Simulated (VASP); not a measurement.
# LaAs in VASP: a series of runs, part 3 of 3

VASP 6.6.1. Earlier steps stand in the parts before.

### Step 6. Electric field gradients, PBEsol (equal xx and yy strain of +1 %)

File INCAR:

```
ALGO     = Normal         # electronic algorithm
EDIFF    = 1E-8           # SCF threshold, eV
ENCUT    = 520            # plane-wave cutoff, eV
GGA      = PS             # functional
ISIF     = 2              # what is computed and relaxed
ISMEAR   = -1             # smearing method
LASPH    = True           # aspherical terms in the spheres
LCHARG   = False          # write CHGCAR
LEFG     = True         
LREAL    = False          # projectors in reciprocal space
LWAVE    = False          # write WAVECAR
NBANDS   = 15             # bands
NELM     = 60             # most SCF steps
PREC     = Accurate       # precision mode
SIGMA    = 0.05           # smearing width, eV
```

File KPOINTS:

```
k-points
0
Gamma
  12 12 12
```

File POSCAR:

```
LaAs
1.0
    0.0000000000      3.0931250000      3.0625000000
    3.0931250000      0.0000000000      3.0625000000
    3.0931250000      3.0931250000      0.0000000000
La As
1 1
Direct
    0.0000000000      0.0000000000      0.0000000000
    0.5000000000      0.5000000000      0.5000000000
```

Potentials or basis: VASP PAW PBE potentials, release 64 (La, As).

Run with:

```bash
cat potpaw_PBE.64/La/POTCAR potpaw_PBE.64/As/POTCAR > POTCAR
mpirun -np 1 vasp_std > vasp.out
```

OUTCAR:

```text
EDIFF = 1E-8
   ENCUT = 520
   GGA = PS
   ISIF = 2
   ISMEAR = -1
   LASPH = True
   LREAL = False
   NELM = 60
   PREC = Accurate

 ion  position               nearest neighbor table
   1  0.000  0.000  0.000-   2 3.06   2 3.06   2 3.09   2 3.09   2 3.09   2 3.09
   2  0.500  0.500  0.500-   1 3.06   1 3.06   1 3.09   1 3.09   1 3.09   1 3.09

  LATTYP: Found a body centered tetragonal cell.
 ALAT       =     4.3743393251
 C/A-ratio  =     1.4002114479

  Lattice vectors:

 A1 = (   0.0000000000,  -3.0931250000,  -3.0625000000)
 A2 = (   0.0000000000,   3.0931250000,  -3.0625000000)
 A3 = (   3.0931250000,   0.0000000000,   3.0625000000)

Analysis of symmetry for initial positions (statically):
=====================================================================
 Subroutine PRICEL returns:
 Original cell was already a primitive cell.

 Routine SETGRP: Setting up the symmetry group for a
 body centered tetragonal supercell.

[... 620 lines left out ...]
      direct lattice vectors                 reciprocal lattice vectors
     0.000000000  3.093125000  3.062500000    -0.161648818  0.161648818  0.163265306
     3.093125000  0.000000000  3.062500000     0.161648818 -0.161648818  0.163265306
     3.093125000  3.093125000  0.000000000     0.161648818  0.161648818 -0.163265306

 POSITION                                       TOTAL-FORCE (eV/Angst)
 -----------------------------------------------------------------------------------
      0.00000      0.00000      0.00000        -0.000000      0.000000     -0.000000
      3.09313      3.09313      3.06250         0.000000     -0.000000      0.000000
 -----------------------------------------------------------------------------------
    total drift:                                0.000000     -0.000000     -0.000000

  FREE ENERGIE OF THE ION-ELECTRON SYSTEM (eV)
  ---------------------------------------------------
  free  energy   TOTEN  =       -13.5246989802 eV

  energy  without entropy=      -13.5233257904  energy(sigma->0) =      -13.52401239

 Electric field gradients (V/A^2)
---------------------------------------------------------------------
 ion       V_xx      V_yy      V_zz      V_xy      V_xz      V_yz
---------------------------------------------------------------------
   1       7.097     7.097   -14.195    -0.000    -0.000    -0.000
   2       4.028     4.028    -8.056     0.000     0.000     0.000
---------------------------------------------------------------------

 Electric field gradients after diagonalization (V/A^2)
 (convention: |V_zz| > |V_xx| > |V_yy|)
----------------------------------------------------------------------
 ion       V_xx      V_yy      V_zz     asymmetry (V_yy - V_xx)/ V_zz
----------------------------------------------------------------------
   1       7.098     7.097   -14.195       0.000
   2       4.028     4.028    -8.056       0.000
----------------------------------------------------------------------

           NMR quadrupolar parameters

 Cq : quadrupolar parameter    Cq=e*Q*V_zz/h
 eta: asymmetry parameters     (V_yy - V_xx)/ V_zz
 Q  : nuclear electric quadrupole moment in mb (millibarn)
----------------------------------------------------------------------
 ion       Cq(MHz)       eta       Q (mb)
----------------------------------------------------------------------
   1      -0.034       0.000       1.000
   2      -0.019       0.000       1.000
----------------------------------------------------------------------
```

OSZICAR:

```text
N       E                     dE             d eps       ncg     rms          rms(c)
DAV:   1     0.128762205274E+03    0.12876E+03   -0.56495E+03  4914   0.134E+03
DAV:   2     0.572343469998E-01   -0.12870E+03   -0.11700E+03  6089   0.196E+02
DAV:   3    -0.130917575699E+02   -0.13149E+02   -0.12771E+02  6908   0.101E+02
[... 15 lines left out ...]
DAV:  19    -0.135246989289E+02    0.77465E-07   -0.83638E-07  8675   0.574E-03    0.775E-04
DAV:  20    -0.135246989811E+02   -0.52182E-07   -0.15045E-07  9378   0.242E-03    0.568E-05
DAV:  21    -0.135246990000E+02   -0.18984E-07   -0.83832E-09  5558   0.714E-04    0.258E-04
DAV:  22    -0.135246989855E+02    0.14550E-07   -0.12004E-09  2753   0.535E-04    0.976E-05
DAV:  23    -0.135246989802E+02    0.53476E-08   -0.62668E-10  3096   0.266E-04
   1 F= -.13524699E+02 E0= -.13524012E+02  d E =-.137319E-02
```

Wall time 5.2 min (1 thread of Oxide Virtual Turin-like, shared host); peak memory 0.3 GiB.

What came out:

```yaml
Free_energy: -13.5247 eV
Pressure: -1.8 GPa
Band_gap_on_the_k_mesh: zero (band 8 reaches 5.95 eV, above the bottom of band 9 at 5.63 eV)
```

Stress tensor (GPa, compression positive):
```
-2.23  0.00  0.00
 0.00 -2.23  0.00
 0.00  0.00 -0.93
```

Electric field gradients, principal values (V/Å²):
| atom | least | middle | greatest (by size) |
| --- | --- | --- | --- |
| 1 La | 7.097 | 7.098 | -14.195 |
| 2 As | 4.028 | 4.028 | -8.056 |

Caveat: the cell differs from its parent crystal (equal xx and yy strain of +1 %); without QUAD_EFG the Cq values of the log hold for a quadrupole moment of 1 mb, not for the nuclei; the PAW data sets were made with another functional, which shifts forces and pressure a little; spin-orbit coupling is left out, which moves the levels of the heavy elements.

### Step 7. The runs side by side

| cell | gap on the mesh (eV) | pressure (GPa) |
| --- | --- | --- |
| a = 4.309 Å, angles 60.7°, 2 atoms | none | -0.5 |
| a = 4.353 Å, angles 59.3°, 2 atoms | none | -0.5 |
| a = 4.375 Å, angles 58.7°, 2 atoms | none | -0.5 |
| a = 4.288, b = 4.288, c = 4.331 Å, angles 59.7, 59.7, 60.7°, 2 atoms | none | 1.0 |
| a = 4.353, b = 4.353, c = 4.374 Å, angles 59.8, 59.8, 60.3°, 2 atoms | none | -1.8 |

Alike in all rows: task electric field gradients; level PBEsol; potentials or basis VASP PAW PBE potentials, release 64 (La, As); no spin polarisation; k mesh 12 × 12 × 12; cutoff (eV) 520; smearing fermi-dirac 0.05 eV.

Caveats: the PAW data sets were made with another functional, which shifts forces and pressure a little; spin-orbit coupling is left out, which moves the levels of the heavy elements.

Absolute energies hang on the potentials; compare differences alone.
